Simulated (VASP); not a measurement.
# NbC (Niobocarbide) with PBE + D3(BJ): from relaxation to properties, part 4 of 4

Aim: relax NbC (Niobocarbide), then compute properties on the relaxed cell. The start is a cell from a database of measured crystal structures.

VASP 6.6.1; PBE with D3(BJ); plane waves and PAW (Nb_sv, C).

Still holding for the runs below: This run has no spin polarisation. Its electron count is odd, so without a moment it is a metal by construction. The k-mesh is coarse for a metal.

So far. Step 7 (Vibrations at Γ (PBE + D3(BJ))): The three acoustic modes come out at zero, and all others are real. By the characters of their eigenvectors the optical modes sort into (cm⁻¹) infrared active: T1u 544. Step 8 (Volume scan with PBE + D3(BJ)): The pressure here is 22.30 GPa.

### 9. Volume scan with PBE + D3(BJ) (run 2)

INCAR reads:

```
SYSTEM = NbC
PREC = Accurate
ENCUT = 520
EDIFF = 1E-06
NELM = 100
ISMEAR = 0
SIGMA = 0.05
LREAL = .FALSE.
ALGO = Normal
GGA = PE
IVDW = 12
NBANDS = 14
LASPH = .TRUE.
LORBIT = 11
LWAVE = .FALSE.
LCHARG = .FALSE.
KPAR = 2
ISIF = 2
```

POSCAR reads:

```
NbC
1.0
    0.0000000000      2.1937239994      2.1937239994
    2.1937239994      0.0000000000      2.1937239994
    2.1937239994      2.1937239994      0.0000000000
Nb C
1 1
Direct
    0.0000000000      0.0000000000      0.0000000000
    0.5000000000      0.5000000000      0.5000000000
```

KPOINTS reads:

```
Automatic mesh
0
Gamma
7 7 7
0 0 0
```

Potentials, in the order of the species: Nb_sv and C (PBE family, release 64).

Launch:

```
> mpirun -np 2 vasp_std
```

The program printed:

```text
[... set-up lines as in an earlier step ...]
 entering main loop
       N       E                     dE             d eps       ncg     rms          rms(c)
DAV:   1     0.144504156002E+03    0.14450E+03   -0.91386E+03   560   0.123E+03
DAV:   2    -0.169227942767E+02   -0.16143E+03   -0.15302E+03   668   0.431E+02
DAV:   3    -0.237883141916E+02   -0.68655E+01   -0.66946E+01   796   0.773E+01
DAV:   4    -0.241563306292E+02   -0.36802E+00   -0.36739E+00   790   0.172E+01
DAV:   5    -0.241700070467E+02   -0.13676E-01   -0.13670E-01   854   0.270E+00    0.138E+01
DAV:   6    -0.205018390806E+02    0.36682E+01   -0.92588E+00   822   0.329E+01    0.362E+00
DAV:   7    -0.204506052605E+02    0.51234E-01   -0.45566E-01   698   0.747E+00    0.260E+00
DAV:   8    -0.204565670317E+02   -0.59618E-02   -0.14323E-01   852   0.367E+00    0.141E+00
DAV:   9    -0.204480905479E+02    0.84765E-02   -0.26408E-02   662   0.144E+00    0.312E-01
DAV:  10    -0.204486622825E+02   -0.57173E-03   -0.22791E-03   762   0.532E-01    0.764E-02
DAV:  11    -0.204486073825E+02    0.54900E-04   -0.16996E-04   750   0.127E-01    0.756E-03
DAV:  12    -0.204486055344E+02    0.18481E-05   -0.85483E-06   858   0.351E-02    0.375E-03
DAV:  13    -0.204486055071E+02    0.27305E-07   -0.10112E-07   436   0.460E-03
   1 F= -.21485659E+02 E0= -.21484646E+02  d E =-.202691E-02
```

It took 7.6 s on 2 MPI ranks of Intel Xeon Platinum 8488C (Sapphire Rapids), shared host; peak memory 0.27 GiB.

Parts of OUTCAR (step 9):

```text
   ENCUT  =  520.0 eV  38.22 Ry    6.18 a.u.   5.77  5.77  5.77*2*pi/ulx,y,z

   NELECT =      17.0000    total number of electrons

 E-fermi :  13.5331

 k-point     1 :       0.0000    0.0000    0.0000
  band No.  band energies     occupation
    ...
      7      11.9928      2.00000
      8      11.9928      2.00000
      9      13.1650      2.00000
     10      13.1650      2.00000
     11      13.1650      2.00000
     12      13.8034      0.00000
     13      13.8034      0.00000
     14      21.7090      0.00000

 Edisp (eV)   -1.03705

  Total       1.85358     1.85358     1.85358    -0.00000    -0.00000     0.00000
  in kB     140.65179   140.65179   140.65179    -0.00000    -0.00000     0.00000
  external pressure =      140.65 kB  Pullay stress =        0.00 kB

 POSITION                                       TOTAL-FORCE (eV/Angst)
 -----------------------------------------------------------------------------------
      0.00000      0.00000      0.00000        -0.000000      0.000000      0.000000
      2.19372      2.19372      2.19372         0.000000      0.000000      0.000000
 -----------------------------------------------------------------------------------
    total drift:                                0.000000     -0.000000     -0.000000

  FREE ENERGIE OF THE ION-ELECTRON SYSTEM (eV)
  ---------------------------------------------------
  free  energy   TOTEN  =       -21.4856591442 eV

  energy  without entropy=      -21.4836322329  energy(sigma->0) =      -21.48464569

[... 4 parts as in an earlier step ...]

[... 12 further parts left out ...]
```

Numbers from this step:

- free energy (TOTEN): -21.49 eV
- energy at zero smearing: -21.48 eV
- Fermi energy: 13.53 eV
- pressure: 14.07 GPa

The pressure falls from 22.30 to 14.07 GPa.

The run ends at a pressure of 14.07 GPa.

### 10. Volume scan with PBE + D3(BJ) (run 3)

INCAR is that of step 9.

POSCAR reads:

```
NbC
1.0
    0.0000000000      2.2088536085      2.2088536085
    2.2088536085      0.0000000000      2.2088536085
    2.2088536085      2.2088536085      0.0000000000
Nb C
1 1
Direct
    0.0000000000      0.0000000000      0.0000000000
    0.5000000000      0.5000000000      0.5000000000
```

KPOINTS is that of step 9.

Launch:

```
> mpirun -np 2 vasp_std
```

The program printed:

```text
[... set-up lines as in an earlier step ...]
 entering main loop
       N       E                     dE             d eps       ncg     rms          rms(c)
DAV:   1     0.141494043693E+03    0.14149E+03   -0.91847E+03   576   0.124E+03
DAV:   2    -0.163459769902E+02   -0.15784E+03   -0.14983E+03   632   0.428E+02
DAV:   3    -0.237201308771E+02   -0.73742E+01   -0.70962E+01   824   0.792E+01
DAV:   4    -0.242204081184E+02   -0.50028E+00   -0.49939E+00   788   0.193E+01
[...]
DAV:  11    -0.204992225148E+02    0.37015E-04   -0.13231E-04   808   0.111E-01    0.112E-02
DAV:  12    -0.204992208240E+02    0.16908E-05   -0.52140E-06   754   0.260E-02    0.217E-03
DAV:  13    -0.204992208271E+02   -0.31323E-08   -0.13638E-07   436   0.601E-03
   1 F= -.21514270E+02 E0= -.21513257E+02  d E =-.202509E-02
```

Run time: 7 s. Hardware: 2 MPI ranks; peak memory 0.27 GiB.

Parts of OUTCAR (step 10):

```text
 Edisp (eV)   -1.01505

  Total       0.89227     0.89227     0.89227    -0.00000    -0.00000     0.00000
  in kB      66.32484    66.32484    66.32484    -0.00000    -0.00000     0.00000
  external pressure =       66.32 kB  Pullay stress =        0.00 kB

 POSITION                                       TOTAL-FORCE (eV/Angst)
 -----------------------------------------------------------------------------------
      0.00000      0.00000      0.00000         0.000000      0.000000     -0.000000
      2.20885      2.20885      2.20885        -0.000000     -0.000000      0.000000
 -----------------------------------------------------------------------------------
    total drift:                                0.000000     -0.000000     -0.000000

  FREE ENERGIE OF THE ION-ELECTRON SYSTEM (eV)
  ---------------------------------------------------
  free  energy   TOTEN  =       -21.5142699990 eV

  energy  without entropy=      -21.5122449111  energy(sigma->0) =      -21.51325746

[... 1 part as in an earlier step ...]

[... 2 further parts left out ...]
[key lines of the parts left out:]
E-fermi :  13.2168
```

The pressure falls from 14.07 to 6.63 GPa.

The run ends at a pressure of 6.63 GPa.

### 11. Volume scan with PBE + D3(BJ) (run 4)

INCAR is that of step 10.

POSCAR reads:

```
NbC
1.0
    0.0000000000      2.2237787478      2.2237787478
    2.2237787478      0.0000000000      2.2237787478
    2.2237787478      2.2237787478      0.0000000000
Nb C
1 1
Direct
    0.0000000000      0.0000000000      0.0000000000
    0.5000000000      0.5000000000      0.5000000000
```

KPOINTS is that of step 10.

Launch:

```
> mpirun -np 2 vasp_std
```

The program printed:

```text
[... set-up lines as in an earlier step ...]
 entering main loop
       N       E                     dE             d eps       ncg     rms          rms(c)
[... 13 cycles as in an earlier step ...]
   1 F= -.21523504E+02 E0= -.21522491E+02  d E =-.202670E-02
```

Run time: 7.8 s. Hardware: 2 MPI ranks; peak memory 0.27 GiB.

Parts of OUTCAR (step 11):

```text
 Edisp (eV)   -0.99396

[... 6 parts as in an earlier step ...]

[... 1 further part left out ...]
[key lines of the parts left out:]
E-fermi :  12.9108
```

The pressure falls from 6.63 to -0.05 GPa, so it vanishes between these two volumes.

### 12. Volume scan with PBE + D3(BJ) (run 5)

INCAR is that of step 11.

POSCAR reads:

```
NbC
1.0
    0.0000000000      2.2385061886      2.2385061886
    2.2385061886      0.0000000000      2.2385061886
    2.2385061886      2.2385061886      0.0000000000
Nb C
1 1
Direct
    0.0000000000      0.0000000000      0.0000000000
    0.5000000000      0.5000000000      0.5000000000
```

KPOINTS is that of step 11.

Launch:

```
> mpirun -np 2 vasp_std
```

The program printed:

```text
[... set-up lines as in an earlier step ...]
 entering main loop
       N       E                     dE             d eps       ncg     rms          rms(c)
DAV:   1     0.146817242134E+03    0.14682E+03   -0.89106E+03   560   0.120E+03
DAV:   2    -0.169078097607E+02   -0.16373E+03   -0.15541E+03   674   0.435E+02
DAV:   3    -0.238345417907E+02   -0.69267E+01   -0.67548E+01   820   0.764E+01
DAV:   4    -0.242817587330E+02   -0.44722E+00   -0.44646E+00   810   0.193E+01
[...]
DAV:  10    -0.205416428843E+02   -0.49210E-03   -0.14723E-03   750   0.474E-01    0.383E-02
DAV:  11    -0.205416091236E+02    0.33761E-04   -0.12456E-04   714   0.900E-02    0.152E-02
DAV:  12    -0.205416082646E+02    0.85900E-06   -0.79764E-06   776   0.305E-02
   1 F= -.21515334E+02 E0= -.21514319E+02  d E =-.203090E-02
```

The job ended after 5.6 s (2 MPI ranks; peak memory 0.27 GiB).

Parts of OUTCAR (step 12):

```text
 Edisp (eV)   -0.97373

  Total      -0.85843    -0.85843    -0.85843    -0.00000    -0.00000     0.00000
  in kB     -61.30680   -61.30680   -61.30680    -0.00000    -0.00000     0.00000
  external pressure =      -61.31 kB  Pullay stress =        0.00 kB

 POSITION                                       TOTAL-FORCE (eV/Angst)
 -----------------------------------------------------------------------------------
      0.00000      0.00000      0.00000        -0.000000      0.000000     -0.000000
      2.23851      2.23851      2.23851         0.000000     -0.000000      0.000000
 -----------------------------------------------------------------------------------
    total drift:                                0.000000     -0.000000     -0.000000

  FREE ENERGIE OF THE ION-ELECTRON SYSTEM (eV)
  ---------------------------------------------------
  free  energy   TOTEN  =       -21.5153343386 eV

  energy  without entropy=      -21.5133034393  energy(sigma->0) =      -21.51431889

[... 1 part as in an earlier step ...]

[... 2 further parts left out ...]
[key lines of the parts left out:]
E-fermi :  12.6151
```

The pressure falls from -0.05 to -6.13 GPa.

The run ends at a pressure of -6.13 GPa.

### 13. Volume scan with PBE + D3(BJ) (run 6)

INCAR is that of step 12.

POSCAR reads:

```
NbC
1.0
    0.0000000000      2.2530423503      2.2530423503
    2.2530423503      0.0000000000      2.2530423503
    2.2530423503      2.2530423503      0.0000000000
Nb C
1 1
Direct
    0.0000000000      0.0000000000      0.0000000000
    0.5000000000      0.5000000000      0.5000000000
```

KPOINTS is that of step 12.

Launch:

```
> mpirun -np 2 vasp_std
```

The program printed:

```text
[... set-up lines as in an earlier step ...]
 entering main loop
       N       E                     dE             d eps       ncg     rms          rms(c)
DAV:   1     0.144798542705E+03    0.14480E+03   -0.89335E+03   560   0.121E+03
DAV:   2    -0.169528971836E+02   -0.16175E+03   -0.15271E+03   680   0.427E+02
DAV:   3    -0.238751664490E+02   -0.69223E+01   -0.67311E+01   798   0.780E+01
DAV:   4    -0.242996322556E+02   -0.42447E+00   -0.42368E+00   820   0.181E+01
[...]
DAV:  10    -0.205371850237E+02   -0.47061E-03   -0.13808E-03   738   0.467E-01    0.375E-02
DAV:  11    -0.205371529911E+02    0.32033E-04   -0.13738E-04   750   0.924E-02    0.172E-02
DAV:  12    -0.205371523358E+02    0.65530E-06   -0.96403E-06   718   0.306E-02
   1 F= -.21491460E+02 E0= -.21490440E+02  d E =-.203865E-02
```

The job ended after 7.4 s (2 MPI ranks; peak memory 0.27 GiB; 10 s of CPU time).

OUTCAR, selected parts (step 13):

```text
 Edisp (eV)   -0.95431

  Total      -1.65139    -1.65139    -1.65139     0.00000    -0.00000     0.00000
  in kB    -115.67035  -115.67035  -115.67035     0.00000    -0.00000     0.00000
  external pressure =     -115.67 kB  Pullay stress =        0.00 kB

 POSITION                                       TOTAL-FORCE (eV/Angst)
 -----------------------------------------------------------------------------------
      0.00000      0.00000      0.00000         0.000000      0.000000      0.000000
      2.25304      2.25304      2.25304        -0.000000      0.000000      0.000000
 -----------------------------------------------------------------------------------
    total drift:                                0.000000     -0.000000     -0.000000

  FREE ENERGIE OF THE ION-ELECTRON SYSTEM (eV)
  ---------------------------------------------------
  free  energy   TOTEN  =       -21.4914595115 eV

  energy  without entropy=      -21.4894208639  energy(sigma->0) =      -21.49044019

[... 1 part as in an earlier step ...]

[... 2 further parts left out ...]
[key lines of the parts left out:]
E-fermi :  12.3287
```

The pressure falls from -6.13 to -11.57 GPa.

The run ends at a pressure of -11.57 GPa.

### 14. Volume scan with PBE + D3(BJ) (run 7)

A prediction first. A parabola through the 6 pressures of evenly scaled cells so far, P = -0.08 -319.3 t +681 t² GPa with t = ln(V/V₁) and V₁ the volume at scale 1, gives -16.37 GPa at t = +0.0583.

INCAR is that of step 13.

POSCAR reads:

```
NbC
1.0
    0.0000000000      2.2673933255      2.2673933255
    2.2673933255      0.0000000000      2.2673933255
    2.2673933255      2.2673933255      0.0000000000
Nb C
1 1
Direct
    0.0000000000      0.0000000000      0.0000000000
    0.5000000000      0.5000000000      0.5000000000
```

KPOINTS is that of step 13.

Launch:

```
> mpirun -np 2 vasp_std
```

The program printed:

```text
[... set-up lines as in an earlier step ...]
 entering main loop
       N       E                     dE             d eps       ncg     rms          rms(c)
DAV:   1     0.142477394268E+03    0.14248E+03   -0.89670E+03   560   0.121E+03
DAV:   2    -0.161877257338E+02   -0.15867E+03   -0.15031E+03   656   0.421E+02
DAV:   3    -0.237486279189E+02   -0.75609E+01   -0.73536E+01   758   0.787E+01
DAV:   4    -0.242962318812E+02   -0.54760E+00   -0.54680E+00   840   0.203E+01
[...]
DAV:  11    -0.205177906949E+02    0.27188E-04   -0.11915E-04   736   0.849E-02    0.173E-02
DAV:  12    -0.205177902146E+02    0.48027E-06   -0.10122E-05   808   0.336E-02    0.253E-03
DAV:  13    -0.205177899971E+02    0.21749E-06   -0.27310E-07   424   0.788E-03
   1 F= -.21453446E+02 E0= -.21452421E+02  d E =-.204850E-02
```

Run time: 5.4 s. Hardware: 2 MPI ranks; peak memory 0.27 GiB; 7.6 s of CPU time.

From OUTCAR (step 14):

```text
 Edisp (eV)   -0.93566

  Total      -2.38598    -2.38598    -2.38598     0.00000    -0.00000     0.00000
  in kB    -163.97093  -163.97093  -163.97093     0.00000    -0.00000     0.00000
  external pressure =     -163.97 kB  Pullay stress =        0.00 kB

 POSITION                                       TOTAL-FORCE (eV/Angst)
 -----------------------------------------------------------------------------------
      0.00000      0.00000      0.00000         0.000000      0.000000      0.000000
      2.26739      2.26739      2.26739         0.000000     -0.000000     -0.000000
 -----------------------------------------------------------------------------------
    total drift:                                0.000000     -0.000000     -0.000000

  FREE ENERGIE OF THE ION-ELECTRON SYSTEM (eV)
  ---------------------------------------------------
  free  energy   TOTEN  =       -21.4534455463 eV

  energy  without entropy=      -21.4513970417  energy(sigma->0) =      -21.45242129

[... 1 part as in an earlier step ...]

[... 2 further parts left out ...]
[key lines of the parts left out:]
E-fermi :  12.0508
```

The pressure falls from -11.57 to -16.40 GPa. The parabola predicted -16.37 GPa, +0.02 GPa off.

### 15. Side by side

Times are for 2 MPI ranks of Intel Xeon Platinum 8488C (Sapphire Rapids), shared host. The runs compared:

```
no.  volume scale  energy above the lowest point (meV/atom)  pressure (GPa)   time  memory (GiB)
  1          0.94                                     43.98           22.30  6.8 s          0.27
  2          0.96                                     18.92           14.07  7.6 s          0.27
  3          0.98                                      4.62           6.632    7 s          0.27
  4             1                                         0        -0.05039  7.8 s          0.27
  5          1.02                                      4.09          -6.131  5.6 s          0.27
  6          1.04                                     16.03          -11.57  7.4 s          0.27
  7          1.06                                     35.03          -16.40  5.4 s          0.27
```

### 16. Fit for PBE + D3(BJ)

This step: Birch-Murnaghan fit, PBE with D3(BJ); plane waves and PAW (VASP 6.6.1).

This step runs nothing: it gathers the runs above.

This step gave:

| Quantity | Value |
| --- | --- |
| pressure derivative of the bulk modulus | 4.237 |
| r.m.s. error of the fit | 1.89e-6 eV/atom |
| minimum inside the sampled range | yes |
| bulk modulus | 316.7 GPa |
| equilibrium volume of the fit | 11.00 Å³/atom |

Table of energy above the fitted minimum by volume:

```
volume (Å³/atom)  energy above the fitted minimum (eV/atom)
          10.337                                     0.0440
          10.557                                     0.0189
          10.777                                    0.00462
          10.997                                     3.7e-6
          11.217                                    0.00409
          11.437                                     0.0160
          11.657                                     0.0350
```

The fitted volume lies +0.03 % from the relaxed one.

### 17. Results

| Property | Result |
| --- | --- |
| relaxed volume | 11.00 Å³/atom |
| relaxed conventional cell a, b, c | 4.448, 4.448, 4.448 Å |
| space group after relaxing, within 0.02 Å | Fm-3m (No. 225) |
| band gap | none, a metal |
| DOS at the Fermi level | 0.728 states/eV/cell |
| highest zone-centre mode | 544 cm⁻¹ |
| bulk modulus from the fit | 317 GPa |
| volume from the fit | 11.0 Å³/atom |

With PBE + D3(BJ), NbC (Niobocarbide) relaxes to 11.00 Å³/atom in space group Fm-3m (held by the symmetry of the run), comes out as a metal and has a bulk modulus of 317 GPa. Against the listed cell the volume lies -1.4 %. Band structure (PBE + D3(BJ)): Of the bands kept, 3 cross the Fermi level on this path. Vibrations at Γ (PBE + D3(BJ)): The highest mode in this list at Γ, 543.7 cm⁻¹, is mostly motion of C (89 % of the kinetic energy). Spin-orbit coupling is left out; it would split some degenerate bands. The k-sampling is coarse for a metal, so the Fermi level, pressures and the shape of the cell carry errors. With an odd electron count and no spin the cell is a metal by construction. Modes at Γ alone can't show that the crystal is stable at other wave vectors. No search among competing phases was made, and a listed structure need not be the one stable at ambient conditions. All values are for a static lattice at zero temperature.

[Lines on the potential files, build, host, timing and source positions are cut from VASP's logs without a mark.]

[Logs are printed without paths, hosts, clocks, repeated set-up lines and the standing remarks that a program may print on its own settings, such as how far it seeks lower states.]

[Hosts, paths, dates, database ids (printed as entryN), source tags and the programs' standing remarks are cut or masked in the printed files.]

[A measured line is paired with the nearest computed mode of its activity, which favours agreement.]

[In band tables of VASP the shares of atoms and orbitals are scaled to a sum of 1 inside the atoms' spheres.]
